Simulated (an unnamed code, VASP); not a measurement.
# Cross-check of AgBr between VASP and the unnamed code, part 2 of 2

Aim: how closely do two programs agree when they are given the same cell, functional and k mesh? The cell is taken from a series of VASP runs on this material, whose earlier steps may have relaxed, scaled or displaced it; both programs get it as it stands.

VASP 6.6.1 and the unnamed code.

So far. Step 2 (VASP: band structure, LDA): The run ends at a pressure of -3.64 GPa. Step 5 (unnamed code: single point, LDA): The run ends at a pressure of -3.54 GPa.

**6. VASP: single point, LDA**

Level of this step: LDA; plane waves and PAW (Ag, Br) (VASP).

The same cell, functional (in two slightly different forms), mesh and smearing now go to VASP, with its own data sets and cutoff.

The input, INCAR:

```
SYSTEM = AgBr
PREC = Accurate
ENCUT = 400
EDIFF = 1E-08
NELM = 100
ISMEAR = 0
SIGMA = 0.02
LREAL = .FALSE.
ALGO = Normal
GGA = CA
NBANDS = 15
LASPH = .TRUE.
LORBIT = 11
LWAVE = .FALSE.
LCHARG = .FALSE.
KPAR = 4
```

The input, POSCAR:

```
AgBr
1.0
    0.0000000000      3.1198960000      3.1198960000
    3.1198960000      0.0000000000      3.1198960000
    3.1198960000      3.1198960000      0.0000000000
Ag Br
1 1
Direct
    0.0000000000      0.0000000000      0.0000000000
    0.7500000000      0.7500000000      0.7500000000
```

The input, KPOINTS:

```
Automatic mesh
0
Gamma
8 8 8
0 0 0
```

The input, KPOINTS_OPT:

```
points round the band edges
26
Reciprocal
  0.0000000000   0.0000000000   0.0000000000 1
  0.0000000000   0.0000000000   0.0000000000 1
  0.0000000000  -0.0039723750  -0.0039723750 1
  0.0000000000   0.0039723750   0.0039723750 1
 -0.0039723750   0.0000000000  -0.0039723750 1
  0.0039723750   0.0000000000   0.0039723750 1
 -0.0039723750  -0.0039723750   0.0000000000 1
  0.0039723750   0.0039723750   0.0000000000 1
  0.0000000000  -0.0148964061  -0.0148964061 1
  0.0000000000   0.0148964061   0.0148964061 1
 -0.0148964061   0.0000000000  -0.0148964061 1
  0.0148964061   0.0000000000   0.0148964061 1
 -0.0148964061  -0.0148964061   0.0000000000 1
  0.0148964061   0.0148964061   0.0000000000 1
  0.0000000000  -0.0039723750  -0.0039723750 1
  0.0000000000   0.0039723750   0.0039723750 1
 -0.0039723750   0.0000000000  -0.0039723750 1
  0.0039723750   0.0000000000   0.0039723750 1
 -0.0039723750  -0.0039723750   0.0000000000 1
  0.0039723750   0.0039723750   0.0000000000 1
  0.0000000000  -0.0148964061  -0.0148964061 1
  0.0000000000   0.0148964061   0.0148964061 1
 -0.0148964061   0.0000000000  -0.0148964061 1
  0.0148964061   0.0000000000   0.0148964061 1
 -0.0148964061  -0.0148964061   0.0000000000 1
  0.0148964061   0.0148964061   0.0000000000 1
```

The projector-augmented-wave data sets are Ag and Br (LDA family, release 64).

The run is started by

```
> mpirun -np 4 vasp_std
```

Numbers of over 12 decimals in the logs are rounded to 6 here.

Log:

```text
[... set-up lines as in an earlier step ...]
 entering main loop
       N       E                     dE             d eps       ncg     rms          rms(c)
DAV:   1     0.787590393253E+02    0.78759E+02   -0.70510E+03   926   0.824E+02
DAV:   2    -0.342892115842E+01   -0.82188E+02   -0.77651E+02  1024   0.191E+02
DAV:   3    -0.636967779888E+01   -0.29408E+01   -0.29335E+01  1031   0.378E+01
DAV:   4    -0.638919454113E+01   -0.19517E-01   -0.19516E-01  1136   0.335E+00
[...]
DAV:  12    -0.627920954087E+01    0.21075E-06   -0.56908E-07  1087   0.806E-03    0.128E-03
DAV:  13    -0.627920958024E+01   -0.39373E-07   -0.11668E-07   996   0.264E-03    0.566E-04
DAV:  14    -0.627920958130E+01   -0.10627E-08   -0.33703E-09   771   0.888E-04
   1 F= -.62792096E+01 E0= -.62792096E+01  d E =-.227588E-21
 Start KPOINTS_OPT (optional k-point list driver)
k-point batch [1-26\26]
       N       E                     dE             ncg
DAV:   1     0.139983971212E+04    0.16602E+03      788
DAV:   2    -0.836837585780E+03   -0.22367E+04      927
DAV:   3    -0.927904274959E+03   -0.91067E+02      885
DAV:   4    -0.928403860180E+03   -0.49959E+00     1081
DAV:   5    -0.928409004139E+03   -0.51440E-02      920
DAV:   6    -0.928409101356E+03   -0.97217E-04     1109
DAV:   7    -0.928409103584E+03   -0.22283E-05     1039
DAV:   8    -0.928409103643E+03   -0.58545E-07     1086
DAV:   9    -0.928409103644E+03   -0.17772E-08      873
```

Parts of OUTCAR (step 6):

```text
  Total       -1.3826639     -1.3826639     -1.3826639     -0.0000000      0.0000000      0.0000000
  in kB      -36.4734514    -36.4734514    -36.4734514     -0.0000000      0.0000000      0.0000000
  external PRESSURE =     -36.4734514 kB  Pullay stress =       0.0000000 kB

  FREE ENERGIE OF THE ION-ELECTRON SYSTEM (eV)
  ---------------------------------------------------
  free  energy   TOTEN  =        -6.2792095813 eV

  energy  without entropy=       -6.2792095813  energy(sigma->0) =       -6.27920958

[... 2 parts as in an earlier step ...]

[... 2 further parts left out ...]
[key lines of the parts left out:]
E-fermi :   1.3461
```

The run ends at a pressure of -3.65 GPa.

**7. Differences**

The two programs side by side:

```tsv
quantity	unnamed code	VASP	difference
pressure (GPa)	-3.54	-3.65	+0.10
gap on the k mesh (eV)	0.787	0.812	-0.026
```

A gap on the mesh is an upper bound, since the band edges may lie between its points. The unnamed code's pressure holds a Pulay correction of 0.02 GPa; VASP's holds none.

**8. VASP: band structure, LDA, spin-orbit coupling**

The same path points are solved in both programs, so levels can be compared one by one.

The input, INCAR:

```
SYSTEM = AgBr
PREC = Accurate
ENCUT = 400
EDIFF = 1E-06
NELM = 100
ISMEAR = 0
SIGMA = 0.02
LREAL = .FALSE.
ALGO = Normal
GGA = CA
LNONCOLLINEAR = .TRUE.
MAGMOM = 0 0 0 0 0 0
NBANDS = 30
GGA_COMPAT = .FALSE.
LASPH = .TRUE.
LSORBIT = .TRUE.
LMAXMIX = 4
LORBIT = 11
LWAVE = .FALSE.
LCHARG = .FALSE.
KPAR = 4
ISIF = 2
```

POSCAR is that of step 6.

KPOINTS is that of step 6.

The input, KPOINTS_OPT:

```
Line mode
16
Line-mode
Reciprocal
  0.00000000   0.00000000   0.00000000 GAMMA
  0.50000000   0.00000000   0.50000000 X

  0.50000000   0.00000000   0.50000000 X
  0.50000000   0.25000000   0.75000000 W

  0.50000000   0.25000000   0.75000000 W
  0.37500000   0.37500000   0.75000000 K

  0.37500000   0.37500000   0.75000000 K
  0.00000000   0.00000000   0.00000000 GAMMA

  0.00000000   0.00000000   0.00000000 GAMMA
  0.50000000   0.50000000   0.50000000 L

  0.50000000   0.50000000   0.50000000 L
  0.62500000   0.25000000   0.62500000 U

  0.62500000   0.25000000   0.62500000 U
  0.50000000   0.25000000   0.75000000 W

  0.50000000   0.25000000   0.75000000 W
  0.50000000   0.50000000   0.50000000 L

  0.50000000   0.50000000   0.50000000 L
  0.37500000   0.37500000   0.75000000 K

  0.62500000   0.25000000   0.62500000 U
  0.50000000   0.00000000   0.50000000 X
```

The run is started by

```
> mpirun -np 4 vasp_ncl
```

Log:

```text
[... set-up lines as in an earlier step ...]
 entering main loop
       N       E                     dE             d eps       ncg     rms          rms(c)
DAV:   1     0.925903978018E+02    0.92590E+02   -0.68718E+03  2652   0.842E+02
DAV:   2    -0.139800512193E+01   -0.93988E+02   -0.89457E+02  2916   0.207E+02
DAV:   3    -0.639406387251E+01   -0.49961E+01   -0.49568E+01  3032   0.472E+01
DAV:   4    -0.644090628745E+01   -0.46842E-01   -0.46833E-01  2850   0.505E+00
[...]
DAV:  10    -0.633097347523E+01    0.17505E-04   -0.71632E-05  2892   0.130E-01    0.257E-02
DAV:  11    -0.633098085572E+01   -0.73805E-05   -0.12533E-05  2946   0.338E-02    0.646E-03
DAV:  12    -0.633098094189E+01   -0.86168E-07   -0.47059E-07  2138   0.505E-03
   1 F= -.63309809E+01 E0= -.63309809E+01  d E =-.762230E-11  mag=     0.0000     0.0000     0.0000
 Start KPOINTS_OPT (optional k-point list driver)
k-point batch [1-43\160]
       N       E                     dE             ncg
DAV:   1     0.210334770289E+04   -0.15132E+05     2612
DAV:   2    -0.186735146075E+04   -0.39707E+04     2962
DAV:   3    -0.206644968863E+04   -0.19910E+03     3092
DAV:   4    -0.206829043539E+04   -0.18407E+01     2986
DAV:   5    -0.206831269491E+04   -0.22260E-01     3048
DAV:   6    -0.206831321699E+04   -0.52208E-03     3026
DAV:   7    -0.206831323283E+04   -0.15843E-04     3008
DAV:   8    -0.206831323328E+04   -0.45031E-06     2122
[...]
k-point batch [130-160\160]
       N       E                     dE             ncg
DAV:   1     0.681816578753E+04   -0.13498E+05     1892
DAV:   2     0.394730918469E+04   -0.28709E+04     2088
DAV:   3     0.380366505820E+04   -0.14364E+03     2254
DAV:   4     0.380232476693E+04   -0.13403E+01     2136
DAV:   5     0.380230871711E+04   -0.16050E-01     2236
DAV:   6     0.380230834600E+04   -0.37112E-03     2142
DAV:   7     0.380230833478E+04   -0.11211E-04     2176
DAV:   8     0.380230833446E+04   -0.32174E-06     1524
```

From OUTCAR (step 8):

```text
  Total       -1.3863133     -1.3863133     -1.3863133     -0.0000000     -0.0000000      0.0000000
  in kB      -36.5697194    -36.5697194    -36.5697194     -0.0000000     -0.0000000      0.0000000
  external PRESSURE =     -36.5697194 kB  Pullay stress =       0.0000000 kB

  FREE ENERGIE OF THE ION-ELECTRON SYSTEM (eV)
  ---------------------------------------------------
  free  energy   TOTEN  =        -6.3309809419 eV

  energy  without entropy=       -6.3309809419  energy(sigma->0) =       -6.33098094

 magnetization (x)
# of ion       s       p       d       tot
------------------------------------------
    1        0.000   0.000  -0.000  -0.000
    2        0.000   0.000  -0.000  -0.000
--------------------------------------------------
tot          0.000   0.000  -0.000  -0.000

 magnetization (y)
# of ion       s       p       d       tot
------------------------------------------
    1        0.000   0.000   0.000   0.000
    2        0.000   0.000   0.000   0.000
--------------------------------------------------
tot          0.000   0.000   0.000   0.000

 magnetization (z)
# of ion       s       p       d       tot
------------------------------------------
    1        0.000  -0.000   0.000   0.000
    2       -0.000   0.000   0.000   0.000
--------------------------------------------------
tot         -0.000  -0.000   0.000   0.000

[... 2 parts as in an earlier step ...]

[... 2 further parts left out ...]
[key lines of the parts left out:]
E-fermi :   1.3654
```

The run ends at a pressure of -3.66 GPa.

**9. The unnamed code: band structure, LDA, spin-orbit coupling**

The same cell, functional (in two slightly different forms), mesh and smearing now go to the unnamed code, which takes its cutoff from its data sets.

The cell is taken from a series of VASP runs on this material, whose earlier steps may have relaxed, scaled or displaced it; both programs get it as it stands.

The input, input.yaml:

```yaml
crystal:
  lattice:
    - [0.0, 3.119896, 3.119896]
    - [3.119896, 0.0, 3.119896]
    - [3.119896, 3.119896, 0.0]
  atoms:
    - { symbol: Ag, position: [0.0, 0.0, 0.0] }
    - { symbol: Br, position: [0.75, 0.75, 0.75] }
hamiltonian:
  xc: lda
  pseudopotentials: { kind: paw_fr }
magnetization:
  noncollinear: true
  spin_orbit: true
kpoints:
  mp_grid: { grid: [8, 8, 8] }
  band_path:
    path:
      - [0.0, 0.0, 0.0]
      - [0.16667, 0.0, 0.16667]
      - [0.33333, 0.0, 0.33333]
      - [0.5, 0.0, 0.5]
      - [0.5, 0.08333, 0.58333]
      - [0.5, 0.18333, 0.68333]
      - [0.5, 0.25, 0.75]
      - [0.45, 0.3, 0.75]
      - [0.40833, 0.34167, 0.75]
      - [0.35, 0.35, 0.7]
      - [0.225, 0.225, 0.45]
      - [0.075, 0.075, 0.15]
      - [0.03333, 0.03333, 0.03333]
      - [0.23333, 0.23333, 0.23333]
      - [0.4, 0.4, 0.4]
      - [0.51667, 0.46667, 0.51667]
      - [0.55833, 0.38333, 0.55833]
      - [0.60833, 0.28333, 0.60833]
      - [0.60833, 0.25, 0.64167]
      - [0.55833, 0.25, 0.69167]
      - [0.51667, 0.25, 0.73333]
      - [0.5, 0.3, 0.7]
      - [0.5, 0.38333, 0.61667]
      - [0.5, 0.48333, 0.51667]
      - [0.475, 0.475, 0.55]
      - [0.425, 0.425, 0.65]
      - [0.38333, 0.38333, 0.73333]
      - [0.59167, 0.18333, 0.59167]
      - [0.55, 0.1, 0.55]
      - [0.5, 0.0, 0.5]
    npoints: 1
scf:
  occupations: { method: gaussian, width: 0.02 }
  n_extra_bands: 14
output:
  forces: true
  stress: true
  eigenvalues: true
  write_density: true
  write_potential: true
  elf: true
  volumetric_format: npy
```

The run is started by

```
> dft run input.yaml --threads 2 --pin off --max-ram 4608MiB --backend cpu --events-out ev --progress --plain --runs-dir out
```

Log:

```text
[...]
non-collinear run that drives no moment, with spin-orbit: no starting moment large enough to seed its density (crystal.atoms[].spin), no starting occupations that ask for one, no magnetisation constraint and no magnetic field, so the semilocal B_xc is pinned to zero
Crystal: 2 atoms, lattice volume = 60.737 Å³
Basis set: ecut = 420 eV, 1243 PW (Γ)
[...]
k-point 1: bands = [... 22 lower, 4.5176, 4.5176, 4.5769, 4.6456, 6.0694, 6.0694, 11.2484, 11.2484, ... 10 higher]
  k-point 2: bands = [... 22 lower, 4.3187, 4.3187, 4.3271, 4.4348, 6.9485, 6.9485, 10.8481, 10.8481, ... 10 higher]
  k-point 28: bands = [... 22 lower, 2.7524, 2.7873, 3.3507, 3.5169, 9.6107, 9.7834, 10.2411, 10.2814, ... 10 higher]
[key lines of the parts left out:]
SCF converged after 7 iterations
Magnetization: |M| = 0.0000 μB,  M = (+0.0000, +0.0000, +0.0000) μB
Free energy (F): -10154.955339 eV
Fermi energy:    5.064026 eV
P = ⅓ Tr σ = -3.5671 GPa (-35.671 kbar)
```

Run time: 18 s. Hardware: 2 threads of Arm Neoverse V1, shared host; peak memory 0.49 GiB.

**10. Side by side**

What differs besides the data sets and the points named for the pairs above, as far as they apply: spin-orbit coupling enters by fully relativistic files in the unnamed code and inside the spheres in VASP; the data sets hold 26 valence electrons in the unnamed code (fully relativistic PAW (standard-fr) files) and 18 in VASP. Total energies have different zeros and are not compared.

The two programs side by side:

```tsv
quantity	unnamed code	VASP	difference
pressure (GPa)	-3.57	-3.66	+0.09
gap over the path points (eV)	0.715	0.742	-0.027
```

Levels at points of the path, from each program's valence-band top (eV; 8 filled, then empty):

```tsv
k (reciprocal lattice)	unnamed code	VASP
0.000 0.000 0.000	-2.52 -2.52 -0.16 -0.16 0.00 0.00 0.00 0.00 0.71 0.71 6.76 6.76 7.10 7.10	-2.53 -2.53 -0.16 -0.16 0.00 0.00 0.00 0.00 0.74 0.74 6.76 6.76 7.10 7.10
0.167 0.000 0.167	-2.46 -2.46 -0.82 -0.82 -0.48 -0.48 -0.38 -0.38 1.99 1.99 5.96 5.96 7.42 7.42	-2.48 -2.48 -0.81 -0.81 -0.48 -0.48 -0.38 -0.38 2.01 2.01 5.97 5.97 7.41 7.41
0.333 0.000 0.333	-2.38 -2.38 -1.58 -1.58 -1.24 -1.24 -1.08 -1.08 3.55 3.55 4.88 4.88 8.00 8.00	-2.39 -2.39 -1.58 -1.58 -1.24 -1.24 -1.09 -1.09 3.57 3.57 4.89 4.89 8.00 8.00
0.500 0.000 0.500	-2.22 -2.22 -2.13 -2.13 -1.66 -1.66 -1.45 -1.45 4.01 4.01 4.61 4.61 8.14 8.14	-2.23 -2.23 -2.13 -2.13 -1.67 -1.67 -1.46 -1.46 4.01 4.01 4.63 4.63 8.15 8.15
0.500 0.083 0.583	-2.37 -2.22 -2.17 -2.11 -1.74 -1.65 -1.46 -1.37 4.25 4.27 4.67 4.74 8.04 8.09	-2.37 -2.23 -2.18 -2.12 -1.74 -1.65 -1.46 -1.37 4.25 4.27 4.69 4.76 8.05 8.10
0.500 0.183 0.683	-2.42 -2.31 -2.18 -2.10 -1.88 -1.84 -1.38 -1.22 4.84 5.00 5.10 5.10 7.41 7.53	-2.42 -2.32 -2.19 -2.12 -1.88 -1.84 -1.39 -1.23 4.87 5.02 5.10 5.10 7.41 7.54
0.500 0.250 0.750	-2.37 -2.35 -2.15 -2.06 -1.96 -1.92 -1.36 -1.19 4.90 5.08 5.53 5.57 6.77 6.95	-2.38 -2.36 -2.16 -2.07 -1.96 -1.92 -1.36 -1.20 4.93 5.10 5.54 5.58 6.77 6.96
0.450 0.300 0.750	-2.37 -2.35 -2.18 -2.12 -1.88 -1.75 -1.34 -1.18 4.78 4.90 5.31 5.37 7.13 7.27	-2.38 -2.36 -2.19 -2.13 -1.88 -1.76 -1.34 -1.19 4.80 4.92 5.32 5.37 7.14 7.28
0.408 0.342 0.750	-2.36 -2.35 -2.21 -2.17 -1.76 -1.61 -1.30 -1.18 4.54 4.59 5.18 5.27 7.54 7.71	-2.37 -2.36 -2.22 -2.18 -1.76 -1.61 -1.31 -1.18 4.56 4.61 5.19 5.28 7.55 7.71
0.350 0.350 0.700	-2.40 -2.34 -2.23 -2.13 -1.69 -1.59 -1.18 -1.07 4.43 4.50 5.37 5.46 7.36 7.55	-2.42 -2.35 -2.24 -2.14 -1.69 -1.59 -1.18 -1.07 4.46 4.52 5.38 5.47 7.37 7.55
```

Among the levels compared at these points, filled levels agree within 12 meV and empty ones within 29 meV. The unnamed code's pressure holds a Pulay correction of 0.02 GPa; VASP's holds none.

**11. What came out**

| Item | Value |
| --- | --- |
| difference in gap over the path points (band structure, LDA) | -0.026 eV |
| difference in gap on the k mesh (single point, LDA) | -0.026 eV |
| difference in gap over the path points (band structure, LDA, spin-orbit coupling) | -0.027 eV |

In words: The difference in gap over the path points is -0.027 eV (band structure, LDA, spin-orbit coupling), within the 0.08 eV picked in this series as the mark of a large difference. 2 further runs of this series are not shown here. How closely two codes agree says nothing of how well the functional describes the real material.

[Lines on the potential files, build, host, timing and source positions are cut from VASP's logs without a mark.]

[Logs are printed without paths, hosts, clocks, repeated set-up lines and the standing remarks that a program may print on its own settings, such as how far it seeks lower states.]

[Hosts, paths, dates, database ids (printed as entryN), source tags and the programs' standing remarks are cut or masked in the printed files.]
